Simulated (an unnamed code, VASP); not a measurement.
# CoCuAs2: VASP beside the unnamed code

Wanted: the spread between two codes on one cell, functional and k mesh. The cell is invented: As first built, before any earlier steps moved the atoms (in the runner's words): it takes the CoNiAs2 structure with some of its atoms replaced by other elements, volume scaled by an estimate. It may not be a known or stable phase. The cell is taken from a series of VASP runs on this material, whose earlier steps may have relaxed, scaled or displaced it; both programs get it as it stands.

Main program and level: unnamed code; plane waves, with VASP 6.6.1 beside it; zone-centre phonons at PBE, DFT+U.

### Step 1. The starting structure

Symmetry: P-3m1, No. 164, trigonal system. Conventional cell: a = 3.778 Å, b = 3.778 Å, c = 5.003 Å, α = 90.00°, β = 90.00°, γ = 120.00°. As has 3 Co at 2.43 Å and 3 Cu at 2.61 Å nearest. Cu has 2 Co at 2.50 Å and 6 As at 2.61 Å nearest. Nearest to Co lie 6 As at 2.43 Å and 2 Cu at 2.50 Å. As first built, before any earlier steps moved the atoms (in the runner's words): sites of the CoNiAs2 structure (space group 164) filled with other elements, volume scaled by an estimate. Farther neighbours are not listed.

### Step 2. VASP: zone-centre phonons, PBE, DFT+U

Second derivatives magnify differences that forces hide, and they need a tight electronic threshold.

Lines of VASP's logs that name or quote its potential files are left out.

Input file INCAR:

```
SYSTEM = CoCuAs2
PREC = Accurate
ENCUT = 400
EDIFF = 1E-08
NELM = 100
ISMEAR = 1
SIGMA = 0.2
LREAL = .FALSE.
ALGO = Normal
GGA = PE
NBANDS = 23
ISPIN = 2
MAGMOM = 0.086 0.086 0.004 -1.281
LDAU = .TRUE.
LDAUTYPE = 2
LDAUL = -1 2 2
LDAUU = 0 5 4.5
LDAUJ = 0 0 0
LDAUPRINT = 1
LASPH = .TRUE.
LMAXMIX = 4
LORBIT = 11
LWAVE = .FALSE.
LCHARG = .FALSE.
KPAR = 2
IBRION = 6
NFREE = 2
POTIM = 0.015
ISIF = 2
NSW = 1
```

Input file POSCAR:

```
CoCuAs2
1.0
    3.7784642109      0.0000000000      0.0000000000
   -1.8892321054      3.2722461159      0.0000000000
    0.0000000000      0.0000000000      5.0028693376
As Cu Co
2 1 1
Direct
    0.6666666700      0.3333333300      0.2864389183
    0.3333333300      0.6666666700      0.7135610817
    0.0000000000      0.0000000000      0.0000000000
    0.0000000000      0.0000000000      0.5000000000
```

Input file KPOINTS:

```
Automatic mesh
0
Gamma
12 12 8
0 0 0
```

PAW data sets: As, Cu and Co (PBE family, release 64).

On the command line:

```console
$ mpirun -np 2 vasp_std
```

Numbers of over 12 decimals in the logs are rounded to 6 here.

Output:

```text
[banner, memory and clock lines left out]
running    2 mpi-ranks, on    1 nodes
 distrk:  each k-point on    1 cores,    2 groups
 distr:  one band on    1 cores,    1 groups

 POSCAR found type information on POSCAR AsCuCo
 POSCAR found :  3 types and       4 ions
 LDA part: xc-table for (Slater+PW92), standard interpolation
 POSCAR, INCAR and KPOINTS ok, starting setup
 FFT: planning ... GRIDC
 FFT: planning ... GRID_SOFT
 FFT: planning ... GRID
 WAVECAR not read
 entering main loop
       N       E                     dE             d eps       ncg     rms          rms(c)
DAV:   1     0.178107360075E+03    0.17811E+03   -0.11179E+04 12204   0.126E+03
DAV:   2    -0.397537514955E+01   -0.18208E+03   -0.17176E+03 12255   0.273E+02
DAV:   3    -0.153894454703E+02   -0.11414E+02   -0.11028E+02 15276   0.863E+01
DAV:   4    -0.156832703465E+02   -0.29382E+00   -0.29326E+00 13285   0.132E+01
DAV:   5    -0.156929854484E+02   -0.97151E-02   -0.97131E-02 17504   0.263E+00    0.106E+01
DAV:   6    -0.165365148423E+02   -0.84353E+00   -0.12526E+01 13775   0.807E+01    0.116E+01
DAV:   7    -0.152242619686E+02    0.13123E+01   -0.82080E+00 14667   0.570E+01    0.597E+00
DAV:   8    -0.150337351439E+02    0.19053E+00   -0.17382E+00 14847   0.375E+01    0.223E+00
DAV:   9    -0.150865110233E+02   -0.52776E-01   -0.38804E-01 20902   0.121E+01    0.151E+00
DAV:  10    -0.151048813315E+02   -0.18370E-01   -0.48496E-02 18696   0.323E+00    0.105E+00
DAV:  11    -0.151263934423E+02   -0.21512E-01   -0.46132E-02 21389   0.327E+00    0.755E-01
DAV:  12    -0.151426629352E+02   -0.16269E-01   -0.74276E-02 21233   0.472E+00    0.507E-01
DAV:  13    -0.151448935955E+02   -0.22307E-02   -0.13714E-02 20230   0.134E+00    0.391E-01
DAV:  14    -0.151450081149E+02   -0.11452E-03   -0.52268E-03 20033   0.165E+00    0.189E-01
[...]
DAV:  22    -0.151449469195E+02    0.14411E-05   -0.24060E-04 21297   0.123E-01    0.478E-03
DAV:  23    -0.151449501551E+02   -0.32356E-05   -0.14485E-05 19240   0.282E-02    0.202E-03
DAV:  24    -0.151449510200E+02   -0.86491E-06   -0.98533E-07 17101   0.110E-02    0.793E-04
DAV:  25    -0.151449511123E+02   -0.92372E-07   -0.58619E-07 15335   0.586E-03    0.277E-04
DAV:  26    -0.151449510482E+02    0.64133E-07   -0.84706E-08 10957   0.328E-03    0.159E-04
DAV:  27    -0.151449510293E+02    0.18857E-07   -0.93584E-08  8692   0.207E-03    0.915E-05
DAV:  28    -0.151449510470E+02   -0.17619E-07   -0.93623E-09  7314   0.725E-04    0.420E-05
DAV:  29    -0.151449510550E+02   -0.80067E-08   -0.10988E-09  6264   0.370E-04
   1 F= -.15144951E+02 E0= -.15145619E+02  d E =0.200395E-02  mag=    -1.0364
[... from here on, the cycles between the ionic steps are left out ...]
   7 F= -.15144718E+02 E0= -.15145387E+02  d E =0.200548E-02  mag=    -1.0364
   8 F= -.15144099E+02 E0= -.15144767E+02  d E =0.200534E-02  mag=    -1.0367
   9 F= -.15144099E+02 E0= -.15144770E+02  d E =0.201133E-02  mag=    -1.0369
  10 F= -.15144029E+02 E0= -.15144696E+02  d E =0.200202E-02  mag=    -1.0362
  11 F= -.15144029E+02 E0= -.15144696E+02  d E =0.200057E-02  mag=    -1.0361
  12 F= -.15144014E+02 E0= -.15144683E+02  d E =0.200721E-02  mag=    -1.0369
 Finite differences progress:
  Degree of freedom:   6/  6
  Displacement:        1/  2
  Total:              11/ 12
 bond charge predicted
       N       E                     dE             d eps       ncg     rms          rms(c)
DAV:   1    -0.151330903143E+02    0.10924E-01   -0.37083E+00 12080   0.102E+01    0.640E-01
DAV:   2    -0.151434255742E+02   -0.10335E-01   -0.62617E-02 17544   0.233E+00    0.370E-01
DAV:   3    -0.151442608237E+02   -0.83525E-03   -0.38624E-03 17707   0.123E+00    0.216E-01
DAV:   4    -0.151440324478E+02    0.22838E-03   -0.15498E-03 16782   0.111E+00    0.126E-01
DAV:   5    -0.151440135389E+02    0.18909E-04   -0.42860E-04 19774   0.614E-01    0.428E-02
DAV:   6    -0.151440153880E+02   -0.18491E-05   -0.11477E-04 18389   0.340E-01    0.122E-02
DAV:   7    -0.151440144086E+02    0.97943E-06   -0.13210E-05 18165   0.851E-02    0.546E-03
DAV:   8    -0.151440142232E+02    0.18542E-06   -0.11573E-06 15797   0.101E-02    0.264E-03
DAV:   9    -0.151440142932E+02   -0.69995E-07   -0.23200E-07 17033   0.521E-03    0.789E-04
DAV:  10    -0.151440143032E+02   -0.10013E-07   -0.18244E-08  9447   0.194E-03    0.488E-04
DAV:  11    -0.151440143212E+02   -0.17995E-07   -0.20522E-08  7441   0.158E-03    0.318E-04
DAV:  12    -0.151440143371E+02   -0.15879E-07   -0.26771E-08  7621   0.134E-03    0.278E-04
DAV:  13    -0.151440143333E+02    0.37367E-08   -0.73132E-09  6801   0.734E-04
  13 F= -.15144014E+02 E0= -.15144684E+02  d E =0.200972E-02  mag=    -1.0370
 Finite differences progress:
  Degree of freedom:   6/  6
  Displacement:        2/  2
  Total:              12/ 12
```

Parts of OUTCAR (step 2):

```text
ion  position               nearest neighbor table
   1  0.667  0.333  0.286-   4 2.43   4 2.43   4 2.43   3 2.61   3 2.61   3 2.61
   2  0.333  0.667  0.714-   4 2.43   4 2.43   4 2.43   3 2.61   3 2.61   3 2.61
   3  0.000  0.000  0.000-   4 2.50   4 2.50   1 2.61   2 2.61   1 2.61   2 2.61   1 2.61   2 2.61

  LATTYP: Found a hexagonal cell.
 ALAT       =     3.7784642109
 C/A-ratio  =     1.3240483589

 Subroutine GETGRP returns: Found 12 space group operations
 (whereof 12 operations were pure point group operations)

The static configuration has the point symmetry D_3d.

 Found    131 irreducible k-points:

   k-points           NKPTS =    131   k-points in BZ     NKDIM =    131   number of bands    NBANDS=     23

   dimension x,y,z NGX =    28 NGY =   28 NGZ =   36
   dimension x,y,z NGXF=    56 NGYF=   56 NGZF=   72

   ENCUT  =  400.0 eV  29.40 Ry    5.42 a.u.   6.16  6.16  8.16*2*pi/ulx,y,z

   NELECT =      30.0000    total number of electrons

 k-points in reciprocal lattice and weights: Automatic mesh
   0.00000000  0.00000000  0.00000000       0.001
   0.08333333 -0.00000000  0.00000000       0.005
   0.16666667  0.00000000  0.00000000       0.005
   0.25000000  0.00000000  0.00000000       0.005
   0.33333333 -0.00000000  0.00000000       0.005
   0.41666667 -0.00000000  0.00000000       0.005
   0.50000000  0.00000000  0.00000000       0.003
   0.08333333  0.08333333  0.00000000       0.005
   0.16666667  0.08333333  0.00000000       0.010
[...]
20      12.8282      0.00000
    ...

 k-point     4 :       0.2500    0.0000    0.0000
  band No.  band energies     occupation
    ...
     11       3.7623      1.00000
     12       3.9188      1.00000
     13       4.4782      1.00000
     14       5.1521      1.00000
     15       5.6649      1.00000
     16       6.9534      0.03228
     17       8.9908     -0.00000
     18       9.7343     -0.00000
     19      11.6287      0.00000
     20      12.9130      0.00000
    ...

 k-point     5 :       0.3333   -0.0000    0.0000
  band No.  band energies     occupation
    ...
     12       3.9142      1.00000
     13       4.1344      1.00000
     14       4.9111      1.00000
     15       5.0200      1.00000
     16       6.1711      1.00003
     17       8.2874     -0.00000
     18       9.9129     -0.00000
     19      11.2521      0.00000
     20      12.8264      0.00000
     21      13.2095      0.00000
    ...

 k-point     6 :       0.4167   -0.0000    0.0000
  band No.  band energies     occupation
    ...
     12       3.9377      1.00000
     13       4.0388      1.00000
     14       4.4734      1.00000
     15       4.5500      1.00000
     16       5.4125      1.00000
     17       7.7176     -0.00000
     18      10.0044     -0.00000
     19      11.0219      0.00000
     20      12.5263      0.00000
     21      13.0904      0.00000
    ...

  Total       -0.0111556     -0.0111556      0.1306769     -0.0000000      0.0000000     -0.0000000
  in kB       -0.2889500     -0.2889500      3.3847681     -0.0000000      0.0000000     -0.0000000
  external PRESSURE =       0.9356227 kB  Pullay stress =       0.0000000 kB

  energy-cutoff  :      400.00
  volume of cell :       61.86
      direct lattice vectors                 reciprocal lattice vectors
     3.778464211  0.000000000  0.000000000     0.264657793  0.152800242  0.000000000
    -1.889232105  3.272246116  0.000000000     0.000000000  0.305600485  0.000000000
     0.000000000  0.000000000  5.002869338     0.000000000  0.000000000  0.199885292

 POSITION                                       TOTAL-FORCE (eV/Angst)
 -----------------------------------------------------------------------------------
      1.88923      1.09075      1.43302        -0.000000     -0.000000     -0.066365
     -0.00000      2.18150      3.56985        -0.000000      0.000000      0.030919
      0.00000      0.00000      0.00000         0.000000     -0.000000     -0.089507
      0.00000      0.00000      2.48643         0.000000     -0.000000      0.124953
 -----------------------------------------------------------------------------------
    total drift:                                0.000000     -0.000000      0.000266

  FREE ENERGIE OF THE ION-ELECTRON SYSTEM (eV)
  ---------------------------------------------------
  free  energy   TOTEN  =       -15.1440143333 eV

  energy  without entropy=      -15.1460240524  energy(sigma->0) =      -15.14468424

 Eigenvectors and eigenvalues of the dynamical matrix
 ----------------------------------------------------

   1 f  =    7.476583 THz    46.976758 2PiTHz  249.391974 cm-1    30.920650 meV
             X         Y         Z           dx          dy          dz
      1.889232  1.090749  1.433016    -0.000000   -0.000000   -0.027509
     -0.000000  2.181497  3.569853    -0.000000   -0.000000   -0.027509
      0.000000  0.000000  0.000000     0.000000    0.000000   -0.661344
      0.000000  0.000000  2.501435     0.000000    0.000000    0.749073

   2 f  =    7.298787 THz    45.859633 2PiTHz  243.461336 cm-1    30.185345 meV
             X         Y         Z           dx          dy          dz
      1.889232  1.090749  1.433016     0.000087    0.424311   -0.000000
     -0.000000  2.181497  3.569853     0.000087    0.424311    0.000000
      0.000000  0.000000  0.000000    -0.000034   -0.167978   -0.000000
      0.000000  0.000000  2.501435    -0.000160   -0.782115    0.000000

   3 f  =    7.298787 THz    45.859631 2PiTHz  243.461327 cm-1    30.185344 meV
             X         Y         Z           dx          dy          dz
      1.889232  1.090749  1.433016     0.424311   -0.000087    0.000000
     -0.000000  2.181497  3.569853     0.424311   -0.000087   -0.000000
      0.000000  0.000000  0.000000    -0.167978    0.000034   -0.000000
      0.000000  0.000000  2.501435    -0.782115    0.000160    0.000000

   4 f  =    3.968813 THz    24.936790 2PiTHz  132.385363 cm-1    16.413686 meV
             X         Y         Z           dx          dy          dz
      1.889232  1.090749  1.433016     0.000000    0.000000   -0.707107
     -0.000000  2.181497  3.569853     0.000000    0.000000    0.707107
      0.000000  0.000000  0.000000     0.000000   -0.000000    0.000000
      0.000000  0.000000  2.501435     0.000000    0.000000   -0.000000

   5 f  =    3.772544 THz    23.703592 2PiTHz  125.838517 cm-1    15.601981 meV
             X         Y         Z           dx          dy          dz
      1.889232  1.090749  1.433016     0.000000    0.000000    0.472735
     -0.000000  2.181497  3.569853     0.000000    0.000000    0.472735
      0.000000  0.000000  0.000000    -0.000000   -0.000000   -0.574370
      0.000000  0.000000  2.501435     0.000000    0.000000   -0.472380

   6 f  =    2.925470 THz    18.381272 2PiTHz   97.583186 cm-1    12.098768 meV
             X         Y         Z           dx          dy          dz
      1.889232  1.090749  1.433016    -0.000043   -0.208748    0.000000
     -0.000000  2.181497  3.569853    -0.000043   -0.208748    0.000000
      0.000000  0.000000  0.000000     0.000177    0.862191   -0.000000
      0.000000  0.000000  2.501435    -0.000084   -0.411675    0.000000

   7 f  =    2.925470 THz    18.381271 2PiTHz   97.583183 cm-1    12.098767 meV
             X         Y         Z           dx          dy          dz
      1.889232  1.090749  1.433016    -0.208748    0.000043    0.000000
     -0.000000  2.181497  3.569853    -0.208748    0.000043   -0.000000
      0.000000  0.000000  0.000000     0.862191   -0.000177   -0.000000
      0.000000  0.000000  2.501435    -0.411675    0.000084   -0.000000

   8 f  =    2.283647 THz    14.348574 2PiTHz   76.174250 cm-1     9.444399 meV
             X         Y         Z           dx          dy          dz
      1.889232  1.090749  1.433016     0.000145    0.707107    0.000000
     -0.000000  2.181497  3.569853    -0.000145   -0.707107   -0.000000
      0.000000  0.000000  0.000000    -0.000000   -0.000000    0.000000
      0.000000  0.000000  2.501435     0.000000    0.000000    0.000000

   9 f  =    2.283646 THz    14.348574 2PiTHz   76.174247 cm-1     9.444399 meV
             X         Y         Z           dx          dy          dz
      1.889232  1.090749  1.433016     0.707107   -0.000145    0.000000
     -0.000000  2.181497  3.569853    -0.707107    0.000145   -0.000000
      0.000000  0.000000  0.000000     0.000000    0.000000   -0.000000
      0.000000  0.000000  2.501435    -0.000000   -0.000000   -0.000000

  10 f/i=    0.004965 THz     0.031197 2PiTHz    0.165617 cm-1     0.020534 meV
             X         Y         Z           dx          dy          dz
      1.889232  1.090749  1.433016    -0.000000    0.000000   -0.525133
     -0.000000  2.181497  3.569853    -0.000000    0.000000   -0.525133
      0.000000  0.000000  0.000000    -0.000000    0.000000   -0.482414
      0.000000  0.000000  2.501435    -0.000000    0.000000   -0.464486

  11 f/i=    0.017570 THz     0.110397 2PiTHz    0.586081 cm-1     0.072665 meV
             X         Y         Z           dx          dy          dz
      1.889232  1.090749  1.433016     0.525723   -0.000192   -0.000000
     -0.000000  2.181497  3.569853     0.525723   -0.000192   -0.000000
      0.000000  0.000000  0.000000     0.477923   -0.000174   -0.000000
      0.000000  0.000000  2.501435     0.467783   -0.000170   -0.000000

  12 f/i=    0.017570 THz     0.110397 2PiTHz    0.586081 cm-1     0.072665 meV
             X         Y         Z           dx          dy          dz
      1.889232  1.090749  1.433016    -0.000192   -0.525723   -0.000000
     -0.000000  2.181497  3.569853    -0.000192   -0.525723   -0.000000
      0.000000  0.000000  0.000000    -0.000174   -0.477923   -0.000000
      0.000000  0.000000  2.501435    -0.000170   -0.467783   -0.000000

 ELASTIC MODULI CONTR FROM IONIC RELAXATION (kBar)
 Direction    XX          YY          ZZ          XY          YZ          ZX
 --------------------------------------------------------------------------------
 XX         -56.7699    -29.4749     -0.5172     -0.0000    -89.3250     -0.0000
 YY         -29.4749    -56.7699     -0.5172     -0.0000     89.3250      0.0000
 ZZ          -0.5172     -0.5172     -0.0062     -0.0000      0.0000      0.0000
 XY          -0.0000     -0.0000     -0.0000    -13.6475      0.0000    -89.3322
 YZ         -89.3250     89.3250      0.0000      0.0000   -584.6455     -0.0000
 ZX          -0.0000      0.0000      0.0000    -89.3322     -0.0000   -584.7399
 --------------------------------------------------------------------------------

 total charge
# of ion       s       p       d       tot
------------------------------------------
    1        1.252   1.412   0.059   2.723
    2        1.252   1.412   0.059   2.723
    3        0.390   0.339   9.348  10.077
    4        0.431   0.508   7.524   8.463
--------------------------------------------------
tot          3.325   3.672  16.989  23.986

 magnetization (x)
# of ion       s       p       d       tot
------------------------------------------
    1       -0.008   0.087   0.001   0.080
    2       -0.008   0.087   0.001   0.080
    3        0.002   0.021  -0.019   0.004
    4       -0.007  -0.014  -1.322  -1.343
--------------------------------------------------
tot         -0.020   0.180  -1.339  -1.178
```

A U on the itinerant d states of such a compound is hard to justify; it moves the bands at the Fermi level.

(Part 1 of 2 ends here.)

[Lines on the potential files, build, host, timing and source positions are cut from VASP's logs without a mark.]

[Logs are printed without paths, hosts, clocks, repeated set-up lines and the standing remarks that a program may print on its own settings, such as how far it seeks lower states.]

[Hosts, paths, dates, database ids (printed as entryN), source tags and the programs' standing remarks are cut or masked in the printed files.]
